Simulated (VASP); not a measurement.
# CSO (R3m) in VASP: single point with PBEsol+D4

Aim: the single point of CSO with PBEsol+D4.

All numbers are computed with VASP 6.6.1; they aren't measurements. Logs are shortened: lines on timing, memory, paths and dates and some standing lists are left out, and cuts for length are marked.

## 1. The cell of the first run

Symmetry: R3m, No. 160, trigonal system. Conventional cell: a = 5.324 Å, b = 5.324 Å, c = 5.476 Å, α = 90.00°, β = 90.00°, γ = 120.00°. Within 1.6 Å of C (site symmetry 3m) lie 1 O at 1.17 Å and 1 S at 1.55 Å. Within 2.1 Å of S (site symmetry 3m) lie 1 C at 1.55 Å. O (site symmetry 3m) has 1 C at 1.17 Å within 1.6 Å.

## 2. Single point, PBEsol+D4

Contents of INCAR:

```
SYSTEM = CSO
PREC = Accurate ; ENCUT = 600
EDIFF = 1E-6 ; ISMEAR = 0
SIGMA = 0.02 ; LREAL = .FALSE.
LASPH = .TRUE. ; NELM = 120
ALGO = Normal ; ISIF = 2
LWAVE = .FALSE. ; LCHARG = .TRUE.
GGA = PS ; IVDW = 13
LELF = .TRUE. ; LVHAR = .TRUE.
NBANDS = 15 ; GGA_COMPAT = .FALSE.
```

Contents of KPOINTS:

```
regular mesh
0
G
  6 6 6
  0 0 0
```

Contents of POSCAR:

```
CSO
1.0
    2.6620326520      1.5369252682      1.8252824043
   -2.6620326520      1.5369252682      1.8252824043
    0.0000000000     -3.0738505364      1.8252824043
C S O
1 1 1
Direct
    0.8002930173      0.8002930173      0.8002930173
    0.5165007152      0.5165007152      0.5165007152
    1.0134062674      1.0134062674      1.0134062674
```

Potentials or basis: VASP PAW PBE potentials, release 64 (C, S, O).

Command:

```
cat potpaw_PBE.64/C/POTCAR potpaw_PBE.64/S/POTCAR potpaw_PBE.64/O/POTCAR > POTCAR
mpirun -np 1 vasp_std > vasp.out
```

OUTCAR:

```text
SYSTEM = CSO
   PREC = Accurate
   ENCUT = 600
   EDIFF = 1E-6
   ISMEAR = 0
   LREAL = .FALSE.
   LASPH = .TRUE.
   NELM = 120
   ISIF = 2
   GGA = PS
   IVDW = 13

 ion  position               nearest neighbor table
   1  0.800  0.800  0.800-   3 1.17   2 1.55
   2  0.517  0.517  0.517-   1 1.55
   3  0.013  0.013  0.013-   1 1.17

  LATTYP: Found a trigonal (rhomboedric) cell.
 ALAT       =     3.5749423738
 COS(alpha) =    -0.1089670968

  Lattice vectors:

 A1 = (   2.6620326520,   1.5369252682,   1.8252824043)
 A2 = (  -2.6620326520,   1.5369252682,   1.8252824043)
 A3 = (   0.0000000000,  -3.0738505364,   1.8252824043)

Analysis of symmetry for initial positions (statically):
=====================================================================
 Subroutine PRICEL returns:
 Original cell was already a primitive cell.

 Routine SETGRP: Setting up the symmetry group for a
 trigonal (rhombohedral) supercell.

 Subroutine GETGRP returns: Found  6 space group operations
 (whereof  6 operations were pure point group operations)
 out of a pool of 12 trial point group operations.

The static configuration has the point symmetry C_3v.

Analysis of symmetry for dynamics (positions and initial velocities):
=====================================================================
 Subroutine PRICEL returns:
 Original cell was already a primitive cell.

 Routine SETGRP: Setting up the symmetry group for a
 trigonal (rhombohedral) supercell.

 Subroutine GETGRP returns: Found  6 space group operations
 (whereof  6 operations were pure point group operations)
 out of a pool of 12 trial point group operations.

The dynamic configuration has the point symmetry C_3v.

 Subroutine INISYM returns: Found  6 space group operations
 (whereof  6 operations are pure point group operations),
 and found     1 'primitive' translations

----------------------------------------------------------------------------------------

                                     Primitive cell

  volume of cell :      44.8072

  direct lattice vectors                    reciprocal lattice vectors
     2.662032652  1.536925268  1.825282404     0.187826396  0.108441620  0.182620143
    -2.662032652  1.536925268  1.825282404    -0.187826396  0.108441620  0.182620143
     0.000000000 -3.073850536  1.825282404     0.000000000 -0.216883241  0.182620143

  length of vectors
     3.574942374  3.574942374  3.574942374     0.283528582  0.283528582  0.283528582

  position of ions in fractional coordinates (direct lattice)
     0.800293017  0.800293017  0.800293017
     0.516500715  0.516500715  0.516500715
     0.013406267  0.013406267  0.013406267

  ion indices of the primitive-cell ions
   primitive index   ion index
                 1           1
                 2           2
                 3           3

----------------------------------------------------------------------------------------

 KPOINTS: regular mesh

Automatic generation of k-mesh.
 Grid dimensions read from file:
 generate k-points for:    6    6    6

 Generating k-lattice:

  Cartesian coordinates                     Fractional coordinates (reciprocal lattice)
     0.031304399  0.018073603  0.030436690     0.166666667  0.000000000  0.000000000
    -0.031304399  0.018073603  0.030436690     0.000000000  0.166666667  0.000000000
     0.000000000 -0.036147207  0.030436690     0.000000000  0.000000000  0.166666667

  Length of vectors
     0.047254764  0.047254764  0.047254764

  Shift w.r.t. Gamma in fractional coordinates (k-lattice)
     0.000000000  0.000000000  0.000000000

 Subroutine IBZKPT returns following result:
 ===========================================

 Found     32 irreducible k-points:

 Following reciprocal coordinates:
            Coordinates               Weight
  0.000000  0.000000  0.000000      1.000000
  0.166667  0.000000 -0.000000      6.000000
  0.333333  0.000000 -0.000000      6.000000
  0.500000  0.000000  0.000000      3.000000
  0.166667  0.166667 -0.000000      6.000000
  0.333333  0.166667  0.000000     12.000000
[... 16 lines left out ...]
  0.500000  0.500000  0.166667      6.000000
 -0.333333  0.500000  0.166667     12.000000
 [... further k-points ...]
   k-points           NKPTS =     32   k-points in BZ     NKDIM =     32   number of bands    NBANDS=     15
   number of dos      NEDOS =    301   number of ions     NIONS =      3
   total plane-waves  NPLWV =  27000
   dimension x,y,z NGX =    30 NGY =   30 NGZ =   30
   dimension x,y,z NGXF=    60 NGYF=   60 NGZF=   60
   ions per type =               1   1   1
   NGX,Y,Z   is equivalent  to a cutoff of  13.95, 13.95, 13.95 a.u.
   NGXF,Y,Z  is equivalent  to a cutoff of  27.90, 27.90, 27.90 a.u.
 SYSTEM =  CSO
   PREC   = accura    normal or accurate (medium, high low for compatibility)
   ISTART =      0    job   : 0-new  1-cont  2-samecut
   ICHARG =      2    charge: 1-file 2-atom 10-const
   ISPIN  =      1    spin polarized calculation?
   LNONCOLLINEAR =      F non collinear calculations
   LSORBIT =      F    spin-orbit coupling
   LASPH  =      T    aspherical Exc in radial PAW
   ENCUT  =  600.0 eV  44.10 Ry    6.64 a.u.   7.14  7.14  7.14*2*pi/ulx,y,z
   NELM   =    120;   NELMIN=  2; NELMDL= -5     # of ELM steps
   EDIFF  = 0.1E-05   stopping-criterion for ELM
   LREAL  =      F    real-space projection
   EDIFFG = 0.1E-04   stopping-criterion for IOM
   NSW    =      0    number of steps for IOM
   IBRION =     -1    ionic relax: 0-MD 1-quasi-New 2-CG
   NFREE  =      0    steps in history (QN), initial steepest desc. (CG)
   ISIF   =      2    stress and relaxation
   ISYM   =      2    0-nonsym 1-usesym 2-fastsym
   POTIM  = 0.5000    time-step for ionic-motion
   TEBEG  =    0.0;   TEEND  =   0.0 temperature during run
   PSTRESS=    0.0 pullay stress
   NELECT =      16.0000    total number of electrons
   NUPDOWN=      -1.0000    fix difference up-down
   EMIN   =  10.00;   EMAX   =-10.00  energy-range for DOS
   EFERMI =   0.00;   METHOD = LEGACY
   ISMEAR =     0;   SIGMA  =   0.02  broadening in eV -4-tet -1-fermi 0-gaus
   EFERMI_NEDOS =   21; number of points for ismear=-14 and -15
   IALGO  =     38    algorithm
   IMIX   =      4    mixing-type and parameters
     AMIX     =   0.40;   BMIX     =  1.00
     AMIX_MAG =   1.60;   BMIX_MAG =  1.00
  volume/ion in A,a.u.               =      14.94       100.79
  Fermi-wavevector in a.u.,A,eV,Ry     =   1.161446  2.194815 18.353671  1.348957
  Thomas-Fermi vector in A             =   2.298018
   LORBIT       =      0    0 simple, 1 ext, 2 COOP (PROOUT), +10 PAW based schemes
   GGA     = PS    functional components
   LHFCALC =     F    Hartree Fock is set to
   AEXX    =    0.0000 exact exchange contribution
   IVDW    =    13    specifies the selected vdW correction
   LEPSILON=     F    determine dielectric tensor
   LRPA    =     F    only Hartree local field effects (RPA)
 non-spin polarized calculation
 Gauss-broadening in eV      SIGMA  =   0.02
  energy-cutoff  :      600.00
  volume of cell :       44.81
 maximum number of plane-waves:      1525
 NGX is ok and might be reduce to    30
   NGX = 15   NGY = 15   NGZ = 15

 number of electron      16.0000003 magnetization

 Free energy of the ion-electron system (eV)
  ---------------------------------------------------
  ext. energy  EPLUGINS =         0.00000000
  ---------------------------------------------------
  free energy    TOTEN  =       -20.33189040 eV

  energy without entropy =      -20.33189040  energy(sigma->0) =      -20.33189040

 E-fermi :   1.3136     XC(G=0):  -9.4172

 val. band max:        1.1351376518   @ k =   0.5000   0.0000   0.0000
 cond. band min:       4.9191774742   @ k =   0.0000   0.0000   0.0000
 fundamental gap:      3.7840398224
 Fermi energy:         1.3135720267

 k-point     1 :       0.0000    0.0000    0.0000
  band No.  band energies     occupation
      1     -20.8448      2.00000
      2     -12.9350      2.00000
      3      -6.3025      2.00000
      4      -3.3191      2.00000
      5      -3.3191      2.00000
      6      -2.7754      2.00000
      7       0.6053      2.00000
      8       0.6053      2.00000
      9       4.9192      0.00000
     10       4.9192      0.00000
     11       7.3720      0.00000
     12      10.5022      0.00000
     13      13.8843      0.00000
     14      13.8843      0.00000
     15      15.8058      0.00000

 k-point     2 :       0.1667    0.0000   -0.0000
  band No.  band energies     occupation
      1     -20.8263      2.00000
      2     -12.9210      2.00000
      3      -6.1799      2.00000
      4      -3.6367      2.00000
      5      -3.3221      2.00000
      6      -2.9417      2.00000
      7       0.3361      2.00000
      8       0.7297      2.00000
      9       4.9530      0.00000
     10       5.3531      0.00000
     11       8.0949      0.00000
     12      10.4362      0.00000
     13      13.0960      0.00000
     14      13.9714      0.00000
     15      15.2728      0.00000

 k-point     3 :       0.3333    0.0000   -0.0000
  band No.  band energies     occupation
      1     -20.7889      2.00000
      2     -12.8939      2.00000
      3      -5.8363      2.00000
      4      -4.3167      2.00000
      5      -3.3270      2.00000
      6      -3.2597      2.00000
      7      -0.1192      2.00000
      8       0.9938      2.00000
      9       5.0140      0.00000
     10       6.2365      0.00000
     11       9.3874      0.00000
     12      10.5214      0.00000
     13      11.9266      0.00000
     14      13.8850      0.00000
     15      14.4833      0.00000
[... 343 lines left out ...]
 k-point    23 :       0.5000    0.5000    0.1667
  band No.  band energies     occupation
      1     -20.7075      2.00000
      2     -12.5354      2.00000
      3      -6.2764      2.00000
      4      -4.9547      2.00000
      5      -3.8228      2.00000
      6      -3.4099      2.00000
      7       0.2841      2.00000
      8       0.3868      2.00000
      9       5.6189      0.00000
     10       6.5085      0.00000
     11       8.0484      0.00000
     12      10.3363      0.00000
     13      13.4431      0.00000
     14      14.7819      0.00000
     15      15.1904      0.00000

 k-point    24 :      -0.3333    0.5000    0.1667
  band No.  band energies     occupation
      1     -20.7205      2.00000
      2     -12.6317      2.00000
      3      -5.8549      2.00000
      4      -4.7214      2.00000
      5      -4.0825      2.00000
      6      -3.5880      2.00000
      7      -0.0122      2.00000
      8       0.5401      2.00000
      9       5.8563      0.00000
     10       6.8398      0.00000
     11       8.5393      0.00000
     12      10.3465      0.00000
     13      12.7621      0.00000
     14      13.5026      0.00000
     15      14.8450      0.00000

 [... further k-points ...]

------------------------ aborting loop because EDIFF is reached ----------------------------------------

  DFT-D4 for vdW energy calculation

  Edisp (eV):   -0.28976

  FORCE on cell =-STRESS in cart. coord.  units (eV):
  Direction    XX          YY          ZZ          XY          YZ          ZX
  --------------------------------------------------------------------------------------
  -------------------------------------------------------------------------------------
  Total       1.33879     1.33879     1.72463     0.00000     0.00000    -0.00000
  in kB      47.87128    47.87128    61.66789     0.00000     0.00000    -0.00000
  external pressure =       52.47 kB  Pullay stress =        0.00 kB

 VOLUME and BASIS-vectors are now :
 -----------------------------------------------------------------------------
  energy-cutoff  :      600.00
  volume of cell :       44.81
      direct lattice vectors                 reciprocal lattice vectors
     2.662032652  1.536925268  1.825282404     0.187826396  0.108441620  0.182620143
    -2.662032652  1.536925268  1.825282404    -0.187826396  0.108441620  0.182620143
     0.000000000 -3.073850536  1.825282404     0.000000000 -0.216883241  0.182620143

 POSITION                                       TOTAL-FORCE (eV/Angst)
 -----------------------------------------------------------------------------------
      0.00000      0.00000      4.38228         0.000000      0.000000     -0.992636
      0.00000      0.00000      2.82828         0.000000      0.000000      0.269560
      0.00000      0.00000      0.07341         0.000000      0.000000      0.723076
 -----------------------------------------------------------------------------------
    total drift:                               -0.000000     -0.000000      0.000385

  FREE ENERGIE OF THE ION-ELECTRON SYSTEM (eV)
  ---------------------------------------------------
  free  energy   TOTEN  =       -20.6216542585 eV

  energy  without entropy=      -20.6216542585  energy(sigma->0) =      -20.62165426
```

It took 22 s on 1 thread of Intel Xeon 8481C, shared host; peak memory 0.17 GiB.

What came out:

| Quantity | Value |
| --- | --- |
| Free energy | -20.6217 eV |
| Pressure | 5.2 GPa |
| Largest force | 0.993 eV/Å |
| Band gap on the k mesh | 3.78 eV (least direct gap 3.90 eV) |
| Dispersion energy per atom | -0.097 eV |

Forces on the atoms (eV/Å):
```
C    0.000  0.000 -0.993
S    0.000  0.000  0.270
O    0.000  0.000  0.723
```

Levels at points of the mesh, in eV from the valence-band top:
| k point | band 6 | band 7 | band 8 | band 9 | band 10 | band 11 |
| --- | --- | --- | --- | --- | --- | --- |
| (0.00, 0.00, 0.00) | -3.91 | -0.53 | -0.53 | 3.78 | 3.78 | 6.24 |
| (0.50, 0.00, 0.00) | -4.46 | -1.45 | 0.00 | 3.90 | 5.53 | 8.73 |
| (0.50, 0.50, 0.00) | -4.37 | -0.46 | -0.43 | 3.94 | 5.17 | 6.69 |
| (0.50, 0.50, 0.50) | -5.37 | -1.75 | -1.75 | 5.97 | 5.97 | 6.87 |

Caveat: the cell stands under pressure; the PAW data sets were made with another functional, which shifts forces and pressure a little. A k mesh can miss the band edges.
